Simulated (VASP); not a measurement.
# G0W0 gap of TiO2 (Rutile) against strain, part 2 of 5

How does the quasiparticle gap of TiO2 (Rutile) follow strain, and does the starting functional get the slope right? The cell is of the rutile type, one of the forms listed for this formula. The start is a cell from a database of measured crystal structures.

VASP 6.6.1, plane waves and PAW; the level of theory is named at each step.

So far. Step 2 (Relaxation): At PBE, with these data sets, the largest force is down to 0.0023 eV/Å.

## Step 3: Ground state

This step: PBE, no spin polarisation; plane waves and PAW (Ti_sv_GW, O_GW) (VASP 6.6.1).

The orbitals come from a self-consistent PBE run with a tight EDIFF and a narrow smearing. KPOINTS_OPT adds the bands along a path, which shows whether the mesh holds the band edges.

INCAR reads:

```
SYSTEM = TiO2
PREC = Accurate
ENCUT = 440
EDIFF = 1E-08
NELM = 100
ISMEAR = 0
SIGMA = 0.01
LREAL = .FALSE.
ALGO = Normal
GGA = PE
NBANDS = 30
LASPH = .TRUE.
LORBIT = 11
LWAVE = .TRUE.
LCHARG = .FALSE.
KPAR = 8
```

POSCAR reads:

```
TiO2
1.0
    4.5922000000      0.0000000000      0.0000000000
    0.0000000000      4.5922000000      0.0000000000
    0.0000000000      0.0000000000      2.9574000000
Ti O
2 4
Direct
    0.5000000000      0.5000000000      0.5000000000
    0.0000000000      0.0000000000      0.0000000000
    0.8040255103      0.1959744897      0.5000000000
    0.6959744897      0.6959744897      0.0000000000
    0.1959744897      0.8040255103      0.5000000000
    0.3040255103      0.3040255103      0.0000000000
```

KPOINTS reads:

```
Automatic mesh
0
Gamma
4 4 4
0 0 0
```

KPOINTS_OPT reads:

```
Line mode
12
Line-mode
Reciprocal
  0.00000000   0.00000000   0.00000000 GAMMA
  0.00000000   0.50000000   0.00000000 X

  0.00000000   0.50000000   0.00000000 X
  0.50000000   0.50000000   0.00000000 M

  0.50000000   0.50000000   0.00000000 M
  0.00000000   0.00000000   0.00000000 GAMMA

  0.00000000   0.00000000   0.00000000 GAMMA
  0.00000000   0.00000000   0.50000000 Z

  0.00000000   0.00000000   0.50000000 Z
  0.00000000   0.50000000   0.50000000 R

  0.00000000   0.50000000   0.50000000 R
  0.50000000   0.50000000   0.50000000 A

  0.50000000   0.50000000   0.50000000 A
  0.00000000   0.00000000   0.50000000 Z

  0.00000000   0.50000000   0.00000000 X
  0.00000000   0.50000000   0.50000000 R

  0.50000000   0.50000000   0.00000000 M
  0.50000000   0.50000000   0.50000000 A
```

The projector-augmented-wave data sets are Ti_sv_GW and O_GW (PBE family, release 64).

Started as:

```bash
$ mpirun -np 8 vasp_std
```

Output:

```text
[banner, memory and clock lines left out]
running    8 mpi-ranks, on    1 nodes
 distrk:  each k-point on    1 cores,    8 groups
 distr:  one band on    1 cores,    1 groups

 POSCAR found type information on POSCAR TiO
 POSCAR found :  2 types and       6 ions
 [... a notice as in an earlier step ...]

 LDA part: xc-table for (Slater+PW92), standard interpolation
 POSCAR, INCAR and KPOINTS ok, starting setup
 FFT: planning ... GRIDC
 FFT: planning ... GRID_SOFT
 FFT: planning ... GRID
 WAVECAR not read
 entering main loop
       N       E                     dE             d eps       ncg     rms          rms(c)
DAV:   1     0.848933481047E+03    0.84893E+03   -0.22093E+04  1248   0.163E+03
DAV:   2     0.408744419525E+02   -0.80806E+03   -0.78002E+03  1754   0.953E+02
DAV:   3    -0.767258061522E+02   -0.11760E+03   -0.11235E+03  1862   0.365E+02
DAV:   4    -0.812317581199E+02   -0.45060E+01   -0.44780E+01  1824   0.785E+01
DAV:   5    -0.814870559778E+02   -0.25530E+00   -0.25410E+00  1778   0.182E+01    0.260E+01
DAV:   6    -0.586386947737E+02    0.22848E+02   -0.11474E+02  1872   0.119E+02    0.103E+01
DAV:   7    -0.583550536548E+02    0.28364E+00   -0.10758E+01  1948   0.477E+01    0.397E+00
DAV:   8    -0.583597591428E+02   -0.47055E-02   -0.17985E+00  1992   0.190E+01    0.273E+00
DAV:   9    -0.582623976675E+02    0.97361E-01   -0.15026E+00  1920   0.211E+01    0.153E+00
DAV:  10    -0.582099492526E+02    0.52448E-01   -0.32705E-01  1980   0.860E+00    0.300E-01
DAV:  11    -0.582083767393E+02    0.15725E-02   -0.15623E-02  1912   0.194E+00    0.571E-02
DAV:  12    -0.582091654402E+02   -0.78870E-03   -0.46520E-03  2008   0.813E-01    0.169E-01
DAV:  13    -0.582085303293E+02    0.63511E-03   -0.31317E-03  1896   0.868E-01    0.195E-02
DAV:  14    -0.582085339153E+02   -0.35861E-05   -0.13053E-04  1800   0.163E-01    0.757E-03
DAV:  15    -0.582085341857E+02   -0.27034E-06   -0.10777E-05  2008   0.364E-02    0.117E-03
DAV:  16    -0.582085345377E+02   -0.35202E-06   -0.39549E-07  1864   0.661E-03    0.505E-04
DAV:  17    -0.582085344396E+02    0.98030E-07   -0.26840E-08  1016   0.196E-03    0.252E-04
DAV:  18    -0.582085344397E+02   -0.82764E-10   -0.74895E-09   896   0.202E-03
   1 F= -.58208534E+02 E0= -.58208534E+02  d E =-.135980E-58
 Start KPOINTS_OPT (optional k-point list driver)
k-point batch [1-18\108]
       N       E                     dE             ncg
DAV:   1     0.708551123599E+04   -0.17443E+04     1168
DAV:   2    -0.849933845885E+04   -0.15585E+05     1638
DAV:   3    -0.104787475035E+05   -0.19794E+04     1900
DAV:   4    -0.107002023927E+05   -0.22145E+03     2032
DAV:   5    -0.107207110537E+05   -0.20509E+02     1896
DAV:   6    -0.107223213817E+05   -0.16103E+01     2080
DAV:   7    -0.107224815275E+05   -0.16015E+00     1864
DAV:   8    -0.107225030351E+05   -0.21508E-01     2066
DAV:   9    -0.107225057796E+05   -0.27445E-02     1824
DAV:  10    -0.107225061907E+05   -0.41104E-03     2026
DAV:  11    -0.107225062495E+05   -0.58838E-04     1536
DAV:  12    -0.107225062595E+05   -0.10005E-04     1288
DAV:  13    -0.107225062610E+05   -0.14797E-05     1288
DAV:  14    -0.107225062612E+05   -0.22737E-06     1088
DAV:  15    -0.107225062613E+05   -0.35061E-07      960
DAV:  16    -0.107225062613E+05   -0.52314E-08      912
[...]
k-point batch [91-108\108]
       N       E                     dE             ncg
DAV:   1     0.644482170050E+04   -0.21066E+05     1184
DAV:   2    -0.859418746380E+04   -0.15039E+05     1642
DAV:   3    -0.105228777459E+05   -0.19287E+04     1904
DAV:   4    -0.107349492439E+05   -0.21207E+03     2088
DAV:   5    -0.107502485905E+05   -0.15299E+02     1872
DAV:   6    -0.107512714760E+05   -0.10229E+01     2090
DAV:   7    -0.107513503996E+05   -0.78924E-01     1816
DAV:   8    -0.107513586851E+05   -0.82855E-02     2072
DAV:   9    -0.107513593382E+05   -0.65309E-03     1744
DAV:  10    -0.107513594384E+05   -0.10020E-03     2064
DAV:  11    -0.107513594472E+05   -0.88191E-05     1464
DAV:  12    -0.107513594484E+05   -0.12120E-05     1304
DAV:  13    -0.107513594485E+05   -0.11393E-06     1216
DAV:  14    -0.107513594486E+05   -0.13422E-07     1072
DAV:  15    -0.107513594486E+05   -0.12897E-08      864
 writing wavefunctions
```

Wall time 22 s (8 MPI ranks of Intel Xeon 6975P-C (Granite Rapids), shared host); peak memory 1.6 GiB; 2.2 min of CPU time.

OUTCAR, selected parts (step 3):

```text
 Found     18 irreducible k-points:

   k-points           NKPTS =     18   k-points in BZ     NKDIM =     18   number of bands    NBANDS=     30

   dimension x,y,z NGX =    32 NGY =   32 NGZ =   20
   dimension x,y,z NGXF=    64 NGYF=   64 NGZF=   40

   ENCUT  =  440.0 eV  32.34 Ry    5.69 a.u.   7.85  7.85  5.06*2*pi/ulx,y,z

   NELECT =      48.0000    total number of electrons

 E-fermi :   4.9728

 k-point     1 :       0.0000    0.0000    0.0000
  band No.  band energies     occupation
    ...
     20       2.8579      2.00000
     21       4.1410      2.00000
     22       4.3919      2.00000
     23       4.3919      2.00000
     24       4.8605      2.00000
     25       6.7047      0.00000
     26       6.9889      0.00000
     27       7.2375      0.00000
     28       7.3431      0.00000
     29       7.3431      0.00000
    ...

 k-point     2 :       0.2500    0.0000    0.0000
  band No.  band energies     occupation
    ...
     20       2.8987      2.00000
     21       3.4064      2.00000
     22       3.7762      2.00000
     23       4.0247      2.00000
     24       4.6232      2.00000
     25       7.0008      0.00000
     26       7.3171      0.00000
     27       7.5744      0.00000
     28       7.6465      0.00000
     29       7.6467      0.00000
    ...

  Total        0.3963617      0.3963617      0.2511037     -0.0000000      0.0000000      0.0000000
  in kB       10.1824107     10.1824107      6.4507773     -0.0000000      0.0000000      0.0000000
  external PRESSURE =       8.9385329 kB  Pullay stress =       0.0000000 kB

  energy-cutoff  :      440.00
  volume of cell :       62.37
      direct lattice vectors                 reciprocal lattice vectors
     4.592200000  0.000000000  0.000000000     0.217760550  0.000000000  0.000000000
     0.000000000  4.592200000  0.000000000     0.000000000  0.217760550  0.000000000
     0.000000000  0.000000000  2.957400000     0.000000000  0.000000000  0.338134848

 POSITION                                       TOTAL-FORCE (eV/Angst)
 -----------------------------------------------------------------------------------
      2.29610      2.29610      1.47870        -0.000000     -0.000000      0.000000
      0.00000      0.00000      0.00000        -0.000000     -0.000000      0.000000
      3.69225      0.89995      1.47870         0.015906     -0.015906      0.000000
      3.19605      3.19605      0.00000        -0.015906     -0.015906      0.000000
      0.89995      3.69225      1.47870        -0.015906      0.015906      0.000000
      1.39615      1.39615      0.00000         0.015906      0.015906      0.000000
 -----------------------------------------------------------------------------------
    total drift:                               -0.000000     -0.000000     -0.000000

  FREE ENERGIE OF THE ION-ELECTRON SYSTEM (eV)
  ---------------------------------------------------
  free  energy   TOTEN  =       -58.2085344397 eV

  energy  without entropy=      -58.2085344397  energy(sigma->0) =      -58.20853444

 total charge
# of ion       s       p       d       f       tot
--------------------------------------------------
    1        2.227   6.140   1.405   0.042   9.814
    2        2.227   6.140   1.405   0.042   9.814
    3        1.554   3.468   0.000   0.000   5.022
    4        1.554   3.468   0.000   0.000   5.022
    5        1.554   3.468   0.000   0.000   5.022
    6        1.554   3.468   0.000   0.000   5.022
--------------------------------------------------
tot         10.670  26.153   2.811   0.083  39.717

[... 3 parts as in an earlier step ...]

[... 7 further parts left out ...]
```

This step gave:

- free energy (TOTEN): -58.2085 eV
- Fermi energy: 4.973 eV
- pressure: 0.8939 GPa
- least gap on mesh and path: 1.844 eV
- least direct gap on mesh and path: 1.844 eV

The highest empty bands on the path are converged less tightly, to about 0.1 eV. Electronic bands along the path, in eV, zero at the valence-band top; v1 is the highest filled band, c1 the lowest empty one:

```tsv
point	v4	v3	v2	v1	c1	c2	c3	c4
Γ	-0.72	-0.47	-0.47	0.00	1.84	2.13	2.38	2.48
0.55 of the way	-1.60	-1.14	-0.86	-0.28	2.18	2.49	2.75	2.83
X	-1.67	-1.67	-0.75	-0.75	2.51	2.51	3.02	3.02
0.45 of the way	-1.52	-1.52	-1.06	-1.06	2.29	2.29	2.79	2.79
M	-1.33	-1.33	-1.09	-1.09	1.88	1.88	2.51	2.51
0.45 of the way	-1.81	-1.23	-1.19	-0.50	1.91	2.50	2.53	3.01
Γ	-0.72	-0.47	-0.47	0.00	1.84	2.13	2.38	2.48
0.55 of the way	-1.72	-1.66	-1.66	-0.61	2.24	2.57	2.91	3.20
Z	-2.40	-2.40	-1.43	-1.43	2.97	2.97	3.16	3.16
0.45 of the way	-1.88	-1.88	-1.61	-1.61	2.52	2.52	3.17	3.17
R	-2.05	-2.05	-1.05	-1.05	1.90	1.90	3.19	3.19
0.55 of the way	-1.50	-1.50	-0.86	-0.86	2.21	2.21	3.20	3.20
A	-1.31	-1.31	-0.68	-0.68	2.59	2.59	3.19	3.19
0.55 of the way	-1.95	-1.68	-1.40	-1.34	2.15	2.80	3.17	3.18
Z	-2.40	-2.40	-1.43	-1.43	2.97	2.97	3.16	3.16
jump to X	-1.67	-1.67	-0.75	-0.75	2.51	2.51	3.02	3.02
0.45 of the way	-2.05	-2.05	-0.81	-0.81	2.60	2.60	3.14	3.14
R	-2.05	-2.05	-1.05	-1.05	1.90	1.90	3.19	3.19
jump to M	-1.33	-1.33	-1.09	-1.09	1.88	1.88	2.51	2.51
0.45 of the way	-1.87	-1.87	-1.46	-1.46	2.57	2.57	2.81	2.81
A	-1.31	-1.31	-0.68	-0.68	2.59	2.59	3.19	3.19
```

Of the projections kept (Ti, O), the largest for each band there; the rest of the weight can lie on other orbitals:

```tsv
point	v4	v3	v2	v1	c1	c2	c3	c4
Γ	O 0.95	O 0.97	O 0.97	O 0.96	Ti 0.98	Ti 0.90	Ti 0.96	Ti 1.00
X	O 0.85	O 0.85	O 0.97	O 0.97	Ti 0.87	Ti 0.87	Ti 0.91	Ti 0.91
M	O 0.94	O 0.94	O 0.94	O 0.94	Ti 0.96	Ti 0.96	Ti 1.00	Ti 1.00
Γ	O 0.95	O 0.97	O 0.97	O 0.96	Ti 0.98	Ti 0.90	Ti 0.96	Ti 1.00
Z	O 0.84	O 0.84	O 0.90	O 0.90	Ti 0.84	Ti 0.84	Ti 0.96	Ti 0.96
R	O 0.76	O 0.76	O 0.98	O 0.98	Ti 0.98	Ti 0.98	Ti 0.97	Ti 0.97
```

The cell has a gap of 1.84 eV on mesh and path.

## Step 4: Empty bands

The next step needs empty bands that the ground-state run didn't converge, so the Hamiltonian is diagonalised exactly for NBANDS bands, in a single step. LOPTICS writes the k-derivatives of the orbitals (WAVEDER), which give the long-wavelength limit of the screening.

INCAR reads:

```
SYSTEM = TiO2
PREC = Accurate
ENCUT = 440
ISMEAR = 0
SIGMA = 0.01
LREAL = .FALSE.
GGA = PE
NBANDS = 192
LASPH = .TRUE.
ALGO = Exact
NELM = 1
LWAVE = .TRUE.
LCHARG = .FALSE.
LOPTICS = .TRUE.
NEDOS = 1000
CSHIFT = 0.1
```

POSCAR is that of step 3.

KPOINTS is that of step 3.

Started as:

```bash
$ mpirun -np 8 vasp_std
```

Output:

```text
[banner, memory and clock lines left out]
running    8 mpi-ranks, on    1 nodes
 distrk:  each k-point on    8 cores,    1 groups
 distr:  one band on    1 cores,    8 groups

 POSCAR found type information on POSCAR TiO
 POSCAR found :  2 types and       6 ions
 [... a notice as in an earlier step ...]

 LDA part: xc-table for (Slater+PW92), standard interpolation
 found WAVECAR, reading the header
  number of bands has changed, file:    30 present:   192
  trying to continue reading WAVECAR, but it might fail
 POSCAR, INCAR and KPOINTS ok, starting setup
 FFT: planning ... GRIDC
 FFT: planning ... GRID_SOFT
 FFT: planning ... GRID
 reading WAVECAR
 random initialization beyond band           30
 the WAVECAR file was read successfully
 initial charge from wavefunction
 entering main loop
       N       E                     dE             d eps       ncg     rms          rms(c)
DIA:   1    -0.582085344576E+02   -0.58209E+02    0.00000E+00     0   0.000E+00
   1 F= -.58208534E+02 E0= -.58208534E+02  d E =-.120618E-35
 writing wavefunctions
 optical routines
 imaginary and real dielectric function
 recalculating local potential from charge density
 direction            1
 direction            2
 direction            3
```

Wall time 16 s (8 MPI ranks); peak memory 1.9 GiB.

Parts of OUTCAR (step 4):

```text
 Found     18 irreducible k-points:

   k-points           NKPTS =     18   k-points in BZ     NKDIM =     18   number of bands    NBANDS=    192

   NELECT =      48.0000    total number of electrons

 E-fermi :   4.9461

 k-point     1 :       0.0000    0.0000    0.0000
  band No.  band energies     occupation
    ...
     20       2.8579      2.00000
     21       4.1410      2.00000
     22       4.3919      2.00000
     23       4.3919      2.00000
     24       4.8604      2.00000
     25       6.7047      0.00000
     26       6.9890      0.00000
     27       7.2376      0.00000
     28       7.3431      0.00000
     29       7.3431      0.00000
    ...

 k-point     2 :       0.2500    0.0000    0.0000
  band No.  band energies     occupation
    ...
     20       2.8987      2.00000
     21       3.4064      2.00000
     22       3.7761      2.00000
     23       4.0247      2.00000
     24       4.6231      2.00000
     25       7.0008      0.00000
     26       7.3172      0.00000
     27       7.5744      0.00000
     28       7.6465      0.00000
     29       7.6467      0.00000
    ...

  Total        0.3961491      0.3961491      0.2514249     -0.0000000      0.0000000      0.0000000
  in kB       10.1769502     10.1769502      6.4590293     -0.0000000      0.0000000      0.0000000
  external PRESSURE =       8.9376432 kB  Pullay stress =       0.0000000 kB

 POSITION                                       TOTAL-FORCE (eV/Angst)
 -----------------------------------------------------------------------------------
      2.29610      2.29610      1.47870        -0.000000      0.000000      0.000000
      0.00000      0.00000      0.00000        -0.000000      0.000000      0.000000
      3.69225      0.89995      1.47870         0.015907     -0.015907      0.000000
      3.19605      3.19605      0.00000        -0.015907     -0.015907      0.000000
      0.89995      3.69225      1.47870        -0.015907      0.015907      0.000000
      1.39615      1.39615      0.00000         0.015907      0.015907      0.000000
 -----------------------------------------------------------------------------------
    total drift:                               -0.000000     -0.000000     -0.000000

  FREE ENERGIE OF THE ION-ELECTRON SYSTEM (eV)
  ---------------------------------------------------
  free  energy   TOTEN  =       -58.2085344576 eV

  energy  without entropy=      -58.2085344576  energy(sigma->0) =      -58.20853446

 plasma frequency squared (from intraband transitions) (eV^2)
  --------------------------------------------------------------------------------------
       0.000       0.000       0.000
       0.000       0.000       0.000
       0.000       0.000       0.000

[... 8 parts as in an earlier step ...]

[... 5 further parts left out ...]
```

The gap is read on the k-mesh alone, so it is an upper bound where the band edges lie off the mesh.

A gap read on the k-mesh alone can miss the band edges.

This step gave:

| Property | Result |
| --- | --- |
| gap on the k-mesh | 1.844 eV |
| least direct gap on the k-mesh | 1.844 eV |

WAVECAR now holds 192 bands for 48 electrons. Its independent-particle dielectric tensor has xx, yy, zz = 7.7, 7.7, 9.4 on this mesh, which isn't tested for convergence in mesh or bands and lacks local fields.

(Part 2 of 5 ends here.)

[Lines on the potential files, build, host, timing and source positions are cut from VASP's logs without a mark.]

[Logs are printed without paths, hosts, clocks, repeated set-up lines and the standing remarks that a program may print on its own settings, such as how far it seeks lower states.]

[Hosts, paths, dates, database ids (printed as entryN), source tags and the programs' standing remarks are cut or masked in the printed files.]

[Pressures printed for these runs are not shown converged in the cutoff: they can be off by several GPa and have the wrong sign.]

[In band tables of VASP the shares of atoms and orbitals are scaled to a sum of 1 inside the atoms' spheres.]
